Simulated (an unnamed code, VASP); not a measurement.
## Cross-check of BN between VASP and the unnamed code

Aim: how closely do two programs agree when they are given the same cell, functional and k mesh? The cell is taken from a series of runs on this material, whose earlier steps may have relaxed, scaled, displaced or heated it; both programs get it as it stands.

Calculated with the unnamed code; plane waves, with VASP 6.6.1 beside it; PBE.

### 1. The starting structure

The structure is hexagonal, space group P6_3mc (No. 186). Conventional cell: a = 2.484 Å, b = 2.484 Å, c = 4.113 Å, α = 90.00°, β = 90.00°, γ = 120.00°. Nearest to N lie 4 B at 1.52 to 1.54 Å. Nearest to B lie 4 N at 1.52 to 1.54 Å. Farther neighbours and most contacts between anions are not listed.

As a file:

```xyz
4
Lattice="2.4842 0.0000 0.0000 -1.2421 2.1514 0.0000 0.0000 0.0000 4.1133" Properties=species:S:1:pos:R:3 pbc="T T T"
N     0.0000    1.4343    3.5991
N     1.2421    0.7171    1.5425
B     0.0000    1.4343    2.0566
B     1.2421    0.7171    0.0000
```

### 2. VASP: single point, PBE, pair 1

A single point takes one fixed geometry, so differences don't come from the geometry; what else differs is listed under the comparison.

Lines of VASP's logs that name or quote its potential files are left out.

Contents of INCAR:

```
SYSTEM = BN
PREC = Accurate
ENCUT = 520
EDIFF = 1E-06
NELM = 120
ISMEAR = 0
SIGMA = 0.01
LREAL = .FALSE.
ALGO = Normal
GGA = PE
NBANDS = 14
LORBIT = 11
LWAVE = .FALSE.
LCHARG = .FALSE.
ISIF = 2
LASPH = .TRUE.
GGA_COMPAT = .FALSE.
EFERMI = MIDGAP
```

Contents of POSCAR:

```
BN
1.0
    2.4842303717      0.0000000000      0.0000000000
   -1.2421151859      2.1514066107      0.0000000000
    0.0000000000      0.0000000000      4.1132820705
N B
2 2
Direct
    0.3333333334      0.6666666668      0.8750000000
    0.6666666668      0.3333333334      0.3750000000
    0.3333333334      0.6666666668      0.5000000000
    0.6666666668      0.3333333334      0.0000000000
```

Contents of KPOINTS:

```
Automatic mesh
0
Gamma
11 11 6
0 0 0
```

PAW data sets: N and B (PBE family, release 64).

On the command line:

```bash
$ mpirun -np 1 vasp_std
```

Numbers of over 12 decimals in the logs are rounded to 6 here.

The program printed:

```text
[banner, memory and clock lines left out]
running    1 mpi-ranks, on    1 nodes
 distrk:  each k-point on    1 cores,    1 groups
 distr:  one band on    1 cores,    1 groups

 POSCAR found type information on POSCAR N B
 POSCAR found :  2 types and       4 ions
 LDA part: xc-table for (Slater+PW92), standard interpolation
 POSCAR, INCAR and KPOINTS ok, starting setup
 FFT: planning ... GRIDC
 FFT: planning ... GRID_SOFT
 FFT: planning ... GRID
 WAVECAR not read
 entering main loop
       N       E                     dE             d eps       ncg     rms          rms(c)
DAV:   1     0.462195436984E+02    0.46220E+02   -0.86354E+03  1792   0.112E+03
DAV:   2    -0.343026632421E+02   -0.80522E+02   -0.74762E+02  2460   0.257E+02
DAV:   3    -0.368082080367E+02   -0.25055E+01   -0.24971E+01  2452   0.428E+01
DAV:   4    -0.368173977169E+02   -0.91897E-02   -0.91870E-02  1924   0.281E+00
DAV:   5    -0.368174620283E+02   -0.64311E-04   -0.64286E-04  2380   0.205E-01    0.101E+01
DAV:   6    -0.348529404673E+02    0.19645E+01   -0.35915E+00  2254   0.159E+01    0.493E+00
DAV:   7    -0.346609721584E+02    0.19197E+00   -0.34397E-01  2098   0.511E+00    0.288E+00
DAV:   8    -0.346282404889E+02    0.32732E-01   -0.66677E-02  1996   0.230E+00    0.254E-01
DAV:   9    -0.346272829251E+02    0.95756E-03   -0.22470E-03  2362   0.515E-01    0.146E-01
DAV:  10    -0.346275215486E+02   -0.23862E-03   -0.36531E-04  2116   0.172E-01    0.251E-02
DAV:  11    -0.346275265496E+02   -0.50010E-05   -0.47456E-05  2272   0.610E-02    0.150E-02
DAV:  12    -0.346275274588E+02   -0.90928E-06   -0.68998E-06  2236   0.257E-02
   1 F= -.34627527E+02 E0= -.34627527E+02  d E =0.000000E+00
```

Parts of OUTCAR (step 2):

```text
ion  position               nearest neighbor table
   1  0.333  0.667  0.875-   4 1.52   4 1.52   4 1.52   3 1.54
   2  0.667  0.333  0.375-   3 1.52   3 1.52   3 1.52   4 1.54
   3  0.333  0.667  0.500-   2 1.52   2 1.52   2 1.52   1 1.54
   4  0.667  0.333  0.000-   1 1.52   1 1.52   1 1.52   2 1.54

  LATTYP: Found a hexagonal cell.
 ALAT       =     2.4842303717
 C/A-ratio  =     1.6557570978

 Subroutine GETGRP returns: Found 12 space group operations
 (whereof  6 operations were pure point group operations)

The static configuration has the point symmetry C_3v.
 The point group associated with its full space group is C_6v.

 Found     64 irreducible k-points:

   k-points           NKPTS =     64   k-points in BZ     NKDIM =     64   number of bands    NBANDS=     14

   dimension x,y,z NGX =    18 NGY =   18 NGZ =   32
   dimension x,y,z NGXF=    36 NGYF=   36 NGZF=   64

   ENCUT  =  520.0 eV  38.22 Ry    6.18 a.u.   4.62  4.62  7.65*2*pi/ulx,y,z

   NELECT =      16.0000    total number of electrons

 k-points in reciprocal lattice and weights: Automatic mesh
   0.00000000  0.00000000  0.00000000       0.001
   0.09090909 -0.00000000  0.00000000       0.008
   0.18181818 -0.00000000  0.00000000       0.008
   0.27272727  0.00000000  0.00000000       0.008
   0.36363636 -0.00000000  0.00000000       0.008
   0.45454545 -0.00000000  0.00000000       0.008
   0.09090909  0.09090909  0.00000000       0.008
   0.18181818  0.09090909  0.00000000       0.017
   0.27272727  0.09090909  0.00000000       0.017
[...]
0.27272727  0.27272727  0.50000000       0.008
   0.36363636  0.27272727  0.50000000       0.008

 average (electrostatic) potential at core
       1 -59.5292       2 -59.5292       3 -23.4736       4 -23.4736

 E-fermi :  11.1195

 k-point     1 :       0.0000    0.0000    0.0000
  band No.  band energies     occupation
    ...
      4       6.2100      2.00000
      5       6.2100      2.00000
      6       8.2113      2.00000
      7       8.4824      2.00000
      8       8.4824      2.00000
      9      17.1765      0.00000
     10      17.1765      0.00000
     11      17.4466      0.00000
     12      18.9512      0.00000
     13      20.4301      0.00000
    ...

 k-point     2 :       0.0909   -0.0000    0.0000
  band No.  band energies     occupation
    ...
      4       5.3583      2.00000
      5       5.8485      2.00000
      6       7.7861      2.00000
      7       8.0208      2.00000
      8       8.2797      2.00000
      9      16.9274      0.00000
     10      17.5673      0.00000
     11      17.7458      0.00000
     12      19.5164      0.00000
     13      20.8137      0.00000
    ...

 k-point     3 :       0.1818   -0.0000    0.0000
  band No.  band energies     occupation
    ...
      4       3.3653      2.00000
      5       5.0366      2.00000
      6       6.1002      2.00000
      7       7.4462      2.00000
      8       7.7386      2.00000
      9      16.4779      0.00000
     10      18.1730      0.00000
     11      18.4446      0.00000
     12      20.2534      0.00000
     13      21.3247      0.00000
    ...

  Total        5.0199723      5.0199723      4.8590088     -0.0000000      0.0000000      0.0000000
  in kB      365.8550435    365.8550435    354.1240417     -0.0000000      0.0000000      0.0000000
  external PRESSURE =     361.9447096 kB  Pullay stress =       0.0000000 kB

  energy-cutoff  :      520.00
  volume of cell :       21.98
      direct lattice vectors                 reciprocal lattice vectors
     2.484230372  0.000000000  0.000000000     0.402539157  0.232406091  0.000000000
    -1.242115186  2.151406611  0.000000000     0.000000000  0.464812181  0.000000000
     0.000000000  0.000000000  4.113282071     0.000000000  0.000000000  0.243114861

 POSITION                                       TOTAL-FORCE (eV/Angst)
 -----------------------------------------------------------------------------------
     -0.00000      1.43427      3.59912         0.000000      0.000000     -0.119043
      1.24212      0.71714      1.54248         0.000000     -0.000000     -0.119043
     -0.00000      1.43427      2.05664        -0.000000     -0.000000      0.119043
      1.24212      0.71714      0.00000         0.000000      0.000000      0.119043
 -----------------------------------------------------------------------------------
    total drift:                                0.000000      0.000000     -0.000595

  FREE ENERGIE OF THE ION-ELECTRON SYSTEM (eV)
  ---------------------------------------------------
  free  energy   TOTEN  =       -34.6275274588 eV

  energy  without entropy=      -34.6275274588  energy(sigma->0) =      -34.62752746

 total charge
# of ion       s       p       d       tot
------------------------------------------
    1        1.224   2.834   0.000   4.058
    2        1.224   2.834   0.000   4.058
    3        0.704   1.461   0.000   2.166
    4        0.704   1.461   0.000   2.166
--------------------------------------------------
tot          3.857   8.590   0.000  12.447

[... 3 further parts left out ...]
```

The run ends at a pressure of 36.19 GPa, with forces up to 0.12 eV/Å.

### 3. The unnamed code: single point, PBE, pair 1

The unnamed code runs on its default PAW (the set named soft_2) files.

The same cell, functional and mesh now go to the unnamed code, which takes its cutoff from its data sets.

Contents of input.yaml:

```yaml
crystal:
  lattice:
    - [2.4842303717, 0.0, 0.0]
    - [-1.2421151859, 2.1514066107, 0.0]
    - [0.0, 0.0, 4.1132820705]
  atoms:
    - { symbol: "N", position: [0.3333333333, 0.6666666667, 0.875] }
    - { symbol: "N", position: [0.6666666667, 0.3333333333, 0.375] }
    - { symbol: B, position: [0.3333333333, 0.6666666667, 0.5] }
    - { symbol: B, position: [0.6666666667, 0.3333333333, 0.0] }
kpoints:
  mp_grid: { grid: [11, 11, 6] }
scf:
  occupations: { method: fixed }
hamiltonian:
  xc: pbe
  pseudopotentials: { kind: paw }
output:
  optics:
    e_range: [0, 14]
    de: 0.05
    sigma: 0.1
    nscf_kmesh: { grid: [12, 12, 5] }
    bands: { spectra_wanted_up_to: 14 }
```

On the command line:

```bash
$ dft run input.yaml --threads 4 --pin off --max-ram 8192MiB --backend cpu --events-out ev --progress --plain --runs-dir out
```

The program printed:

```text
Engine: dft, x86_64-unknown-linux-gnu
Pseudopotentials: kind: paw
Pseudopotential: N, paw, valence charge 5, recommended cutoff 420 eV (normal), N.paw
Pseudopotential: B, paw, valence charge 3, recommended cutoff 420 eV (normal), B.paw
Functional definition: PBE
  parameter kappa = 0.804
  parameter beta = 0.066725
  exchange = pbe_x(kappa = kappa, mu = beta*pi^2/3)
  correlation = pbe_c(beta = beta)
Crystal: 4 atoms, lattice volume = 21.984 Å³
Basis set: ecut = 420 eV, 403 PW (Γ)
Bands: 12, of which v1, the nominal top of the filled ones, is band 8 counted from 1 (7 counted from 0)
Symmetry: 12 space group operations
Space group: P63mc (ITA 186), of the structure as read, at distance tolerance 2.8e-5 Å
k-points: 64 of 726 (time reversal used)
Non-local potential: N, projectors of the file, l = 0: 2, l = 1: 2, l = 2: 1
Non-local potential: B, projectors of the file, l = 0: 2, l = 1: 2, l = 2: 1
PAW form: soft (Blöchl's): semilocal exchange-correlation on the pseudo side does not see the compensation charge
PAW one-centre angular grid: N, 110 points (default); XC on 64 Gauss nodes
PAW one-centre angular grid: B, 110 points (default); XC on 64 Gauss nodes
Initial density: superposition of atomic densities (neutral atoms: chi_scale 0, normalization atom), corrected by the library's trained network
Initial wavefunctions: pseudopotential atomic-orbital guess
Functional: x = pbe(κ = 0.804, μ = 0.219515), c = pbe(β = 0.066725)
SCF iter   1: F=—  HF=-1084.284663 eV  |F-HF|=—  |Δ(HF+E_count)|=         —  Δρ=4.37e-3  dr2=2.16e-3  ethr=1.77e-3  ⟨swp⟩=4.6  Hψ=3675  notcnv=0  defer=116
preconditioner: auto → none  [insulator: Δε(μ)=5.264 eV  Ē_g=18.468 eV  n_scr=2 (ndim 8)  ℏωp=31.7 eV  f_vac=0.000  ε∞_Penn≈3.9]
SCF iter   2: F=—  HF=-1084.284804 eV  |F-HF|=—  |Δ(HF+E_count)|=   1.41e-4  Δρ=1.49e-3  dr2=2.28e-4  ethr=1.35e-5  ⟨swp⟩=2.7  Hψ=1872  notcnv=0  defer=128
SCF iter   3: F=—  HF=-1084.285012 eV  |F-HF|=—  |Δ(HF+E_count)|=   2.08e-4  Δρ=6.92e-4  dr2=3.10e-5  ethr=1.42e-6  ⟨swp⟩=2.4  Hψ=1328  notcnv=0  defer=125
SCF iter   4: F=—  HF=-1084.285099 eV  |F-HF|=—  |Δ(HF+E_count)|=   8.68e-5  Δρ=8.66e-5  dr2=7.37e-7  ethr=1.94e-7  ⟨swp⟩=2.0  Hψ=1376  notcnv=0  defer=83
SCF iter   5: F=—  HF=-1084.285101 eV  |F-HF|=—  |Δ(HF+E_count)|=   2.01e-6  Δρ=8.53e-6  dr2=7.18e-9  ethr=4.61e-9  ⟨swp⟩=2.0  Hψ=1255  notcnv=0  defer=2
SCF iter   6: F=—  HF=-1084.285101 eV  |F-HF|=—  |Δ(HF+E_count)|=   1.55e-8  Δρ=1.20e-6  dr2=1.13e-10  ethr=4.49e-11  ⟨swp⟩=2.0  Hψ=1269  notcnv=0  defer=2
SCF iter   7: F=-1084.285101 eV  HF=-1084.285101 eV  |F-HF|=2.27e-13  |Δ(HF+E_count)|=  4.46e-10  Δρ=3.45e-8  dr2=1.24e-13  ethr=1.00e-12  ⟨swp⟩=4.8  Hψ=3047  notcnv=0
SCF 1 converged in 7 iterations: F = -1084.285101 eV  dr2 = 1.24e-13
  greatest PAW one-centre occupation: 0.795 electrons in one spin orbital (limit 2), on the N atom at site 1 (counted from 0), in its partial waves of l = 0
NSCF: frozen V_eff on 57 k-points
NSCF: frozen V_eff on 1 k-points
[...]
output.optics: what the bands over the 18 summed would add to eps1, eps2 and the energy-loss function is held between a lower and an upper bound (6 Lanczos steps). eps1, eps2 and their loss function (loss_summed_bands) are given on every row as the summed bands alone make them. Along an axis, on a row where the two bounds hold the loss function to about 1 % of the greater of itself and 0.5 % of |1/eps|, its cell (loss_completed) is given, with the completed eps1 and eps2 that it is formed of (a cell that is left empty reads nan in the table and null in the record). The two bounds hold it so along every axis on all 281 rows up to 14.000 eV. [rest of the remark cut]
SCF converged after 7 iterations
Free energy (F): -1084.285101 eV
Harris-Foulkes:  -1084.285101 eV  (|F-HF|=2.27e-13)
Internal energy: -1084.285101 eV  (E = F + TS)
E sigma→0 (E₀):  -1084.285101 eV
Fermi energy:    12.541782 eV
--- Per-component energies (eV) ---
  E_band       = 66.036727
  E_kinetic    = 380.221858
  E_local      = -338.406081  (includes V_loc(G=0)·N_el)
  E_nonlocal   = 114.597004
  E_hartree    = 95.439651
  E_xc         = -189.109548
  E_vxc        = -235.369512  (∫ρ·V_xc dr)
  E_paw        = -413.803857  (= ΣΔE_a)
  E_vpaw       = -45.886046  (= ΣTr[D̂ρ^β])
  E_aug_tail   = 0.000205  (compensation charges beyond the density's cutoff)
  E_ewald      = -733.224333
  E_smearing   = -0.000000  (= −TS)
  E_closure    = 0.000000  (closes the sum)
  Σ components = -1084.285101   (vs F -1084.285101, Δ=0.00e0)
--- Band table (eV; the first three rows and the last of 64) ---
  k-point 0: bands = [... 4 lower, 10.2685, 12.2700, 12.5418, 12.5418, 21.2499, 21.2499, 21.5131, 22.9998]
  k-point 1: bands = [... 4 lower, 10.3939, 11.3264, 12.3521, 12.3521, 21.4589, 21.4589, 21.8933, 22.9679]
  k-point 2: bands = [... 4 lower, 10.7512, 10.7512, 11.8698, 11.8698, 22.0416, 22.0416, 22.4388, 22.8779]
  k-point 63: bands = [... 4 lower, 4.6487, 4.6487, 9.2698, 9.2698, 22.0255, 22.0255, 23.4542, 23.4542]
```

The job ended after 53 s (4 threads of Intel Xeon at 2.50GHz (Skylake/Cascade Lake), shared host; peak memory 0.55 GiB).

### 4. Differences

Known differences besides the potentials themselves: fixed occupations in the unnamed code, narrow Gaussian smearing in VASP; the cutoff is 420 eV in the unnamed code and 520 eV in VASP. Total energies have different zeros and are not compared.

The two programs side by side:

| quantity | unnamed code | VASP | difference |
| --- | --- | --- | --- |
| gap on the k mesh (eV) | 5.293 | 5.274 | +0.018 |

A gap on the mesh is an upper bound, since the band edges may lie between its points.

### 5. The unnamed code: single point, PBE, pair 2

A single point takes one fixed geometry, so differences don't come from the geometry; what else differs is listed under the comparison. The cell compared in this pair holds 22.45 Å³, against 21.98 Å³ for the pair before.

The cell is taken from a series of runs on this material, whose earlier steps may have relaxed, scaled, displaced or heated it; both programs get it as it stands.

Changes to input.yaml since step 3:

```diff
@@ -2,5 +2,5 @@
   lattice:
-    - [2.4842303717, 0.0, 0.0]
-    - [-1.2421151859, 2.1514066107, 0.0]
-    - [0.0, 0.0, 4.1132820705]
+    - [2.5017255282, 0.0, 0.0]
+    - [-1.2508627641, 2.1665578607, 0.0]
+    - [0.0, 0.0, 4.1422498]
   atoms:
```

The program printed:

```text
[...]
Crystal: 4 atoms, lattice volume = 22.452 Å³
Basis set: ecut = 420 eV, 427 PW (Γ)
Bands: 12, of which v1, the nominal top of the filled ones, is band 8 counted from 1 (7 counted from 0)
Symmetry: 12 space group operations
[...]
k-points: 64 of 726 (time reversal used)
[...]
Fermi energy:    12.179705 eV
[...]
--- Band table (eV; the first three rows and the last of 64) ---
  k-point 0: bands = [... 4 lower, 9.9533, 11.9163, 12.1797, 12.1797, 20.8009, 20.8009, 21.0368, 22.3697]
  k-point 1: bands = [... 4 lower, 10.0762, 10.9854, 11.9944, 11.9944, 21.0071, 21.0071, 21.4155, 22.3466]
  k-point 2: bands = [... 4 lower, 10.4263, 10.4263, 11.5231, 11.5231, 21.5802, 21.5802, 21.9308, 22.2814]
  k-point 63: bands = [... 4 lower, 4.4521, 4.4521, 8.9741, 8.9741, 21.5310, 21.5310, 22.9815, 22.9815]
[key lines of the parts left out:]
SCF converged after 7 iterations
Free energy (F): -1084.374270 eV
```

Elapsed: 45 s, on 4 threads of Intel Xeon at 2.50GHz (Skylake/Cascade Lake), shared host; peak memory 0.55 GiB.

### 6. VASP: single point, PBE, pair 2

The same cell, functional and mesh now go to VASP, with its own data sets.

INCAR is that of step 2.

Contents of POSCAR:

```
BN
1.0
    2.5017255282      0.0000000000      0.0000000000
   -1.2508627641      2.1665578607      0.0000000000
    0.0000000000      0.0000000000      4.1422498000
N B
2 2
Direct
    0.3333333334      0.6666666668      0.8750000000
    0.6666666668      0.3333333334      0.3750000000
    0.3333333334      0.6666666668      0.5000000000
    0.6666666668      0.3333333334      0.0000000000
```

KPOINTS is that of step 2.

On the command line:

```bash
$ mpirun -np 1 vasp_std
```

The program printed:

```text
[... set-up lines as in an earlier step ...]
 entering main loop
       N       E                     dE             d eps       ncg     rms          rms(c)
DAV:   1     0.433389241815E+02    0.43339E+02   -0.87062E+03  1792   0.112E+03
DAV:   2    -0.343657715556E+02   -0.77705E+02   -0.72290E+02  2442   0.253E+02
DAV:   3    -0.368235786891E+02   -0.24578E+01   -0.24475E+01  2512   0.431E+01
DAV:   4    -0.368334022582E+02   -0.98236E-02   -0.98229E-02  1888   0.291E+00
[...]
DAV:  11    -0.347188768294E+02   -0.53249E-05   -0.48345E-05  2290   0.613E-02    0.147E-02
DAV:  12    -0.347188778555E+02   -0.10260E-05   -0.68930E-06  2284   0.257E-02    0.195E-03
DAV:  13    -0.347188779574E+02   -0.10193E-06   -0.18068E-07  1202   0.474E-03
   1 F= -.34718878E+02 E0= -.34718878E+02  d E =0.000000E+00
```

(Continued in part 2 of 2.)

[Lines on the potential files, build, host, timing and source positions are cut from VASP's logs without a mark.]

[Logs are printed without paths, hosts, clocks, repeated set-up lines and the standing remarks that a program may print on its own settings, such as how far it seeks lower states.]

[Hosts, paths, dates, database ids (printed as entryN), source tags and the programs' standing remarks are cut or masked in the printed files.]

[VASP runs that did not converge can be left out without a line of their own.]
